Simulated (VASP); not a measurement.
# NbRu (Pm-3m) in VASP: a series of runs, part 2 of 3

VASP 6.6.1.

## 3. Electric field gradients, PBEsol (15.82 Å³/atom)

Input file INCAR:

```
  ALGO = Normal
  EDIFF = 1E-8
  ENCUT = 520
  GGA = PS
  ISIF = 2
  ISMEAR = -1
  LASPH = T
  LCHARG = F
  LEFG = T
  LREAL = F
  LWAVE = F
  NBANDS = 20
  NELM = 100
  PREC = Accurate
  SIGMA = 0.03
```

Input file KPOINTS:

```
k-points
0
Gamma
  11 11 11
```

Input file POSCAR:

```
NbRu
1.0
    3.1626302286      0.0000000000      0.0000000000
    0.0000000000      3.1626302286      0.0000000000
    0.0000000000      0.0000000000      3.1626302286
Nb Ru
1 1
Direct
    0.0000000000      0.0000000000      0.0000000000
    0.5000000000      0.5000000000      0.5000000000
```

Potentials or basis: VASP PAW PBE potentials, release 64 (Nb_sv, Ru_pv).

Command:

```sh
$ cat potpaw_PBE.64/Nb_sv/POTCAR potpaw_PBE.64/Ru_pv/POTCAR > POTCAR
$ mpirun -np 1 vasp_std > vasp.out
```

OUTCAR:

```text
EDIFF = 1E-8
   ENCUT = 520
   GGA = PS
   ISIF = 2
   ISMEAR = -1
   LASPH = T
   LREAL = F
   NELM = 100
   PREC = Accurate

 ion  position               nearest neighbor table
   1  0.000  0.000  0.000-   2 2.74   2 2.74   2 2.74   2 2.74   2 2.74   2 2.74   2 2.74   2 2.74

   2  0.500  0.500  0.500-   1 2.74   1 2.74   1 2.74   1 2.74   1 2.74   1 2.74   1 2.74   1 2.74

  LATTYP: Found a simple cubic cell.
 ALAT       =     3.1626302286

  Lattice vectors:

 A1 = (   3.1626302286,   0.0000000000,   0.0000000000)
 A2 = (   0.0000000000,   3.1626302286,   0.0000000000)
 A3 = (   0.0000000000,   0.0000000000,   3.1626302286)

Analysis of symmetry for initial positions (statically):
=====================================================================
 Subroutine PRICEL returns:
 Original cell was already a primitive cell.

 Routine SETGRP: Setting up the symmetry group for a
 simple cubic supercell.

 Subroutine GETGRP returns: Found 48 space group operations
 (whereof 48 operations were pure point group operations)
[... 740 lines left out ...]
     3.162630229  0.000000000  0.000000000     0.316192513  0.000000000  0.000000000
     0.000000000  3.162630229  0.000000000     0.000000000  0.316192513  0.000000000
     0.000000000  0.000000000  3.162630229     0.000000000  0.000000000  0.316192513

 POSITION                                       TOTAL-FORCE (eV/Angst)
 -----------------------------------------------------------------------------------
      0.00000      0.00000      0.00000         0.000000      0.000000      0.000000
      1.58132      1.58132      1.58132         0.000000      0.000000      0.000000
 -----------------------------------------------------------------------------------
    total drift:                                0.000000      0.000000     -0.000000

  FREE ENERGIE OF THE ION-ELECTRON SYSTEM (eV)
  ---------------------------------------------------
  free  energy   TOTEN  =       -21.4189457155 eV

  energy  without entropy=      -21.4106440231  energy(sigma->0) =      -21.41479487

 Electric field gradients (V/A^2)
---------------------------------------------------------------------
 ion       V_xx      V_yy      V_zz      V_xy      V_xz      V_yz
---------------------------------------------------------------------
   1      -0.000    -0.000    -0.000     0.000    -0.000    -0.000
   2       0.000     0.000     0.000    -0.000    -0.000    -0.000
---------------------------------------------------------------------

 Electric field gradients after diagonalization (V/A^2)
 (convention: |V_zz| > |V_xx| > |V_yy|)
----------------------------------------------------------------------
 ion       V_xx      V_yy      V_zz     asymmetry (V_yy - V_xx)/ V_zz
----------------------------------------------------------------------
   1      -0.000    -0.000    -0.000      -0.612
   2       0.000     0.000     0.000      -0.067
----------------------------------------------------------------------

           NMR quadrupolar parameters

 Cq : quadrupolar parameter    Cq=e*Q*V_zz/h
 eta: asymmetry parameters     (V_yy - V_xx)/ V_zz
 Q  : nuclear electric quadrupole moment in mb (millibarn)
----------------------------------------------------------------------
 ion       Cq(MHz)       eta       Q (mb)
----------------------------------------------------------------------
   1      -0.000      -0.612       1.000
   2       0.000      -0.067       1.000
----------------------------------------------------------------------
```

OSZICAR:

```text
N       E                     dE             d eps       ncg     rms          rms(c)
DAV:   1     0.292967776084E+03    0.29297E+03   -0.15906E+04  2240   0.143E+03
DAV:   2    -0.117747534360E+02   -0.30474E+03   -0.29792E+03  2392   0.503E+02
DAV:   3    -0.222156987692E+02   -0.10441E+02   -0.99578E+01  3396   0.860E+01
DAV:   4    -0.227365490820E+02   -0.52085E+00   -0.51671E+00  3108   0.147E+01
DAV:   5    -0.227515507058E+02   -0.15002E-01   -0.14990E-01  3384   0.235E+00    0.130E+01
DAV:   6    -0.215762070073E+02    0.11753E+01   -0.24414E+00  3100   0.147E+01    0.380E+00
DAV:   7    -0.215538955045E+02    0.22312E-01   -0.13466E+00  3648   0.767E+00    0.370E+00
DAV:   8    -0.214178482718E+02    0.13605E+00   -0.62240E-01  2704   0.474E+00    0.115E+00
DAV:   9    -0.214191943591E+02   -0.13461E-02   -0.29947E-02  2792   0.164E+00    0.138E-01
DAV:  10    -0.214189358221E+02    0.25854E-03   -0.17647E-03  3536   0.397E-01    0.310E-02
DAV:  11    -0.214189438919E+02   -0.80697E-05   -0.80103E-05  3264   0.899E-02    0.214E-02
DAV:  12    -0.214189460985E+02   -0.22067E-05   -0.14977E-05  3828   0.297E-02    0.725E-03
DAV:  13    -0.214189464439E+02   -0.34537E-06   -0.66327E-07  2784   0.767E-03    0.244E-03
DAV:  14    -0.214189457155E+02    0.72844E-06   -0.18971E-07  2864   0.561E-03    0.337E-04
DAV:  15    -0.214189457155E+02   -0.32287E-10   -0.47344E-09  1808   0.700E-04
   1 F= -.21418946E+02 E0= -.21414795E+02  d E =-.830169E-02
```

Run time: 42 s. Hardware: 1 thread of Intel Xeon 8259CL, shared host; peak memory 0.16 GiB.

What came out:

| Quantity | Value |
| --- | --- |
| Free energy | -21.4189 eV |
| Pressure | -5.7 GPa |
| Band gap on the k mesh | zero (an odd number of electrons rules out a gap without spin polarisation) |
| Largest electric field gradient by atom | zero within the noise of the run |

Levels at points of the mesh, in eV from the Fermi level:
| k point | band 9 | band 10 | band 11 | band 12 | band 13 | band 14 | band 15 | band 16 | band 17 | band 18 |
| --- | --- | --- | --- | --- | --- | --- | --- | --- | --- | --- |
| (0.00, 0.00, 0.00) | -5.81 | -5.81 | -2.32 | -2.32 | -2.32 | 0.84 | 0.84 | 3.47 | 3.47 | 3.47 |

Caveat: the cell stands under tension; the PAW data sets were made with another functional, which shifts forces and pressure a little.

## 4. Electric field gradients, PBEsol

This run uses another cell than the first one, of 16.14 Å³/atom.

Input file INCAR:

```
ALGO     = Normal         # electronic algorithm
EDIFF    = 1E-8           # SCF threshold, eV
ENCUT    = 520            # plane-wave cutoff, eV
GGA      = PS             # functional
ISIF     = 2              # what is computed and relaxed
ISMEAR   = -1             # smearing method
LASPH    = T              # aspherical terms in the spheres
LCHARG   = F              # write CHGCAR
LEFG     = T            
LREAL    = F              # projectors in reciprocal space
LWAVE    = F              # write WAVECAR
NBANDS   = 20             # bands
NELM     = 60             # most SCF steps
PREC     = Accurate       # precision mode
SIGMA    = 0.03           # smearing width, eV
```

KPOINTS is that of step 3.

Input file POSCAR:

```
NbRu
1.0
    3.1840000000      0.0000000000      0.0000000000
    0.0000000000      3.1840000000      0.0000000000
    0.0000000000      0.0000000000      3.1840000000
Nb Ru
1 1
Direct
    0.0000000000      0.0000000000      0.0000000000
    0.5000000000      0.5000000000      0.5000000000
```

Potentials or basis: VASP PAW PBE potentials, release 64 (Nb_sv, Ru_pv).

Command:

```sh
$ cat potpaw_PBE.64/Nb_sv/POTCAR potpaw_PBE.64/Ru_pv/POTCAR > POTCAR
$ mpirun -np 1 vasp_std > vasp.out
```

OUTCAR:

```text
EDIFF = 1E-8
   ENCUT = 520
   GGA = PS
   ISIF = 2
   ISMEAR = -1
   LASPH = T
   LREAL = F
   NELM = 60
   PREC = Accurate

 ion  position               nearest neighbor table
   1  0.000  0.000  0.000-   2 2.76   2 2.76   2 2.76   2 2.76   2 2.76   2 2.76   2 2.76   2 2.76

   2  0.500  0.500  0.500-   1 2.76   1 2.76   1 2.76   1 2.76   1 2.76   1 2.76   1 2.76   1 2.76

  LATTYP: Found a simple cubic cell.
 ALAT       =     3.1840000000

  Lattice vectors:

 A1 = (   3.1840000000,   0.0000000000,   0.0000000000)
 A2 = (   0.0000000000,   3.1840000000,   0.0000000000)
 A3 = (   0.0000000000,   0.0000000000,   3.1840000000)

Analysis of symmetry for initial positions (statically):
=====================================================================
 Subroutine PRICEL returns:
 Original cell was already a primitive cell.

 Routine SETGRP: Setting up the symmetry group for a
 simple cubic supercell.

 Subroutine GETGRP returns: Found 48 space group operations
 (whereof 48 operations were pure point group operations)
 out of a pool of 48 trial point group operations.

The static configuration has the point symmetry O_h .

Analysis of symmetry for dynamics (positions and initial velocities):
=====================================================================
 Subroutine PRICEL returns:
 Original cell was already a primitive cell.

 Routine SETGRP: Setting up the symmetry group for a
 simple cubic supercell.

 Subroutine GETGRP returns: Found 48 space group operations
 (whereof 48 operations were pure point group operations)
 out of a pool of 48 trial point group operations.

The dynamic configuration has the point symmetry O_h .

 Subroutine INISYM returns: Found 48 space group operations
 (whereof 48 operations are pure point group operations),
 and found     1 'primitive' translations
[... 147 lines left out ...]
 fundamental gap:      0.0336302557
 Fermi energy:        12.1928154864

 k-point     1 :       0.0000    0.0000    0.0000
  band No.  band energies     occupation
      1     -43.3243      2.00000
      2     -30.8327      2.00000
      3     -30.8327      2.00000
      4     -30.8327      2.00000
      5     -19.2094      2.00000
      6     -19.2094      2.00000
[... 541 lines left out ...]
     19      18.2513      0.00000
     20      22.6371      0.00000

 [... further k-points ...]
[... 5 lines left out ...]
  --------------------------------------------------------------------------------------
  -------------------------------------------------------------------------------------
  Total       -2.0498989     -2.0498989     -2.0498989      0.0000000     -0.0000000      0.0000000
  in kB     -101.7475227   -101.7475227   -101.7475227      0.0000000     -0.0000000      0.0000000
  external PRESSURE =    -101.7475227 kB  Pullay stress =       0.0000000 kB

 VOLUME and BASIS-vectors are now :
 -----------------------------------------------------------------------------
  energy-cutoff  :      520.00
  volume of cell :       32.28
      direct lattice vectors                 reciprocal lattice vectors
     3.184000000  0.000000000  0.000000000     0.314070352  0.000000000  0.000000000
     0.000000000  3.184000000  0.000000000     0.000000000  0.314070352  0.000000000
     0.000000000  0.000000000  3.184000000     0.000000000  0.000000000  0.314070352

 POSITION                                       TOTAL-FORCE (eV/Angst)
 -----------------------------------------------------------------------------------
      0.00000      0.00000      0.00000         0.000000      0.000000      0.000000
      1.59200      1.59200      1.59200         0.000000      0.000000      0.000000
 -----------------------------------------------------------------------------------
    total drift:                                0.000000      0.000000     -0.000000

  FREE ENERGIE OF THE ION-ELECTRON SYSTEM (eV)
  ---------------------------------------------------
  free  energy   TOTEN  =       -21.3872227466 eV

  energy  without entropy=      -21.3784925405  energy(sigma->0) =      -21.38285764

 Electric field gradients (V/A^2)
---------------------------------------------------------------------
 ion       V_xx      V_yy      V_zz      V_xy      V_xz      V_yz
---------------------------------------------------------------------
   1      -0.000    -0.000     0.000    -0.000    -0.000     0.000
   2       0.000     0.000     0.000     0.000     0.000    -0.000
---------------------------------------------------------------------

 Electric field gradients after diagonalization (V/A^2)
 (convention: |V_zz| > |V_xx| > |V_yy|)
----------------------------------------------------------------------
 ion       V_xx      V_yy      V_zz     asymmetry (V_yy - V_xx)/ V_zz
----------------------------------------------------------------------
   1      -0.000    -0.000     0.000       0.170
   2       0.000     0.000     0.000      -0.007
----------------------------------------------------------------------

           NMR quadrupolar parameters

 Cq : quadrupolar parameter    Cq=e*Q*V_zz/h
 eta: asymmetry parameters     (V_yy - V_xx)/ V_zz
 Q  : nuclear electric quadrupole moment in mb (millibarn)
----------------------------------------------------------------------
 ion       Cq(MHz)       eta       Q (mb)
----------------------------------------------------------------------
   1       0.000       0.170       1.000
   2       0.000      -0.007       1.000
----------------------------------------------------------------------
```

stdout:

```text
POSCAR found type information on POSCAR NbRu
 POSCAR found :  2 types and       2 ions
 scaLAPACK will be used
 -----------------------------------------------------------------------------
|                                                                             |
|                                                                             |
|     You enforced a specific xc type in the INCAR file but a different       |
|     I HOPE YOU KNOW WHAT YOU ARE DOING!                                     |
|                                                                             |
 -----------------------------------------------------------------------------

 LDA part: xc-table for (Slater+PW92), standard interpolation
 POSCAR, INCAR and KPOINTS ok, starting setup
 FFT: planning ... GRIDC
 FFT: planning ... GRID_SOFT
 FFT: planning ... GRID
 WAVECAR not read
 entering main loop
ion   1

ion   2
```

Run time: 43 s. Hardware: 1 thread of Intel Xeon 8259CL, shared host; peak memory 0.16 GiB.

Results:

```
Free energy                             : -21.3872 eV
Pressure                                : -10.2 GPa
Band gap on the k mesh                  : zero (an odd number of electrons rules out a gap without spin polarisation)
Largest electric field gradient by atom : zero within the noise of the run
```

Caveat: the cell stands under tension; the PAW data sets were made with another functional, which shifts forces and pressure a little.

## 5. Electric field gradients, PBEsol

This run uses another cell than the first one, of 16.14 Å³/atom.

Input file INCAR:

```
SYSTEM = NbRu
ALGO     = Normal         ! electronic algorithm
EDIFF    = 1E-8           ! SCF threshold, eV
ENCUT    = 520            ! plane-wave cutoff, eV
GGA      = PS             ! functional
ISIF     = 2              ! what is computed and relaxed
ISMEAR   = -1             ! smearing method
LASPH    = .TRUE.         ! aspherical terms in the spheres
LCHARG   = .FALSE.        ! write CHGCAR
LEFG     = .TRUE.       
LREAL    = .FALSE.        ! projectors in reciprocal space
LWAVE    = .FALSE.        ! write WAVECAR
NBANDS   = 20             ! bands
NELM     = 60             ! most SCF steps
PREC     = Accurate       ! precision mode
SIGMA    = 0.03           ! smearing width, eV
```

Input file KPOINTS:

```
k-points
0
G
  11 11 11
  0 0 0
```

POSCAR is that of step 4.

Potentials or basis: VASP PAW PBE potentials, release 64 (Nb_sv, Ru_pv).

Command:

```sh
$ cat potpaw_PBE.64/Nb_sv/POTCAR potpaw_PBE.64/Ru_pv/POTCAR > POTCAR
$ mpirun -np 1 vasp_std > vasp.out
```

OUTCAR:

```text
SYSTEM = NbRu
   EDIFF = 1E-8
   ENCUT = 520
   GGA = PS
   ISIF = 2
   ISMEAR = -1
   LASPH = .TRUE.
   LREAL = .FALSE.
   NELM = 60
   PREC = Accurate

 ion  position               nearest neighbor table
   1  0.000  0.000  0.000-   2 2.76   2 2.76   2 2.76   2 2.76   2 2.76   2 2.76   2 2.76   2 2.76

   2  0.500  0.500  0.500-   1 2.76   1 2.76   1 2.76   1 2.76   1 2.76   1 2.76   1 2.76   1 2.76

  LATTYP: Found a simple cubic cell.
 ALAT       =     3.1840000000

  Lattice vectors:

 A1 = (   3.1840000000,   0.0000000000,   0.0000000000)
[... 766 lines left out ...]
  free  energy   TOTEN  =       -21.3872227466 eV

  energy  without entropy=      -21.3784925405  energy(sigma->0) =      -21.38285764

 Electric field gradients (V/A^2)
---------------------------------------------------------------------
 ion       V_xx      V_yy      V_zz      V_xy      V_xz      V_yz
---------------------------------------------------------------------
   1      -0.000    -0.000     0.000    -0.000    -0.000     0.000
   2       0.000     0.000     0.000     0.000     0.000    -0.000
---------------------------------------------------------------------

 Electric field gradients after diagonalization (V/A^2)
 (convention: |V_zz| > |V_xx| > |V_yy|)
----------------------------------------------------------------------
 ion       V_xx      V_yy      V_zz     asymmetry (V_yy - V_xx)/ V_zz
----------------------------------------------------------------------
   1      -0.000    -0.000     0.000       0.170
   2       0.000     0.000     0.000      -0.007
----------------------------------------------------------------------

           NMR quadrupolar parameters

 Cq : quadrupolar parameter    Cq=e*Q*V_zz/h
 eta: asymmetry parameters     (V_yy - V_xx)/ V_zz
 Q  : nuclear electric quadrupole moment in mb (millibarn)
----------------------------------------------------------------------
 ion       Cq(MHz)       eta       Q (mb)
----------------------------------------------------------------------
   1       0.000       0.170       1.000
   2       0.000      -0.007       1.000
----------------------------------------------------------------------
```

OSZICAR:

```text
N       E                     dE             d eps       ncg     rms          rms(c)
DAV:   1     0.293949001633E+03    0.29395E+03   -0.15660E+04  2240   0.141E+03
DAV:   2    -0.116563028254E+02   -0.30561E+03   -0.29897E+03  2464   0.501E+02
DAV:   3    -0.222304276618E+02   -0.10574E+02   -0.10110E+02  3380   0.868E+01
DAV:   4    -0.227409819317E+02   -0.51055E+00   -0.50592E+00  3152   0.152E+01
DAV:   5    -0.227575191849E+02   -0.16537E-01   -0.16518E-01  3392   0.246E+00    0.125E+01
DAV:   6    -0.215382687319E+02    0.12193E+01   -0.24316E+00  3108   0.147E+01    0.365E+00
DAV:   7    -0.214662325693E+02    0.72036E-01   -0.97505E-01  3672   0.712E+00    0.296E+00
DAV:   8    -0.213864553323E+02    0.79777E-01   -0.38371E-01  2804   0.373E+00    0.114E+00
DAV:   9    -0.213873174772E+02   -0.86214E-03   -0.24083E-02  2692   0.153E+00    0.116E-01
DAV:  10    -0.213872115694E+02    0.10591E-03   -0.17257E-03  3532   0.370E-01    0.354E-02
DAV:  11    -0.213872197616E+02   -0.81922E-05   -0.58240E-05  3112   0.752E-02    0.223E-02
DAV:  12    -0.213872229869E+02   -0.32253E-05   -0.18205E-05  3608   0.378E-02    0.781E-03
DAV:  13    -0.213872234240E+02   -0.43704E-06   -0.74397E-07  2832   0.756E-03    0.237E-03
DAV:  14    -0.213872227462E+02    0.67777E-06   -0.11161E-07  3292   0.399E-03    0.318E-04
DAV:  15    -0.213872227466E+02   -0.39563E-09   -0.29048E-09  1752   0.583E-04
   1 F= -.21387223E+02 E0= -.21382858E+02  d E =-.873021E-02
```

stdout:

```text
POSCAR found type information on POSCAR NbRu
 POSCAR found :  2 types and       2 ions
 scaLAPACK will be used
 -----------------------------------------------------------------------------
|                                                                             |
|                                                                             |
|     You enforced a specific xc type in the INCAR file but a different       |
|     I HOPE YOU KNOW WHAT YOU ARE DOING!                                     |
|                                                                             |
 -----------------------------------------------------------------------------

 LDA part: xc-table for (Slater+PW92), standard interpolation
 POSCAR, INCAR and KPOINTS ok, starting setup
 FFT: planning ... GRIDC
 FFT: planning ... GRID_SOFT
 FFT: planning ... GRID
 WAVECAR not read
 entering main loop
ion   1

ion   2
```

Wall time 36 s (1 thread of Intel Xeon 8259CL, shared host); peak memory 0.16 GiB.

What came out:

- Free energy: -21.3872 eV
- Pressure: -10.2 GPa
- Band gap on the k mesh: zero (an odd number of electrons rules out a gap without spin polarisation)
- Largest electric field gradient by atom: zero within the noise of the run

Caveat: the cell stands under tension; the PAW data sets were made with another functional, which shifts forces and pressure a little.

[end of part 2 of 3]
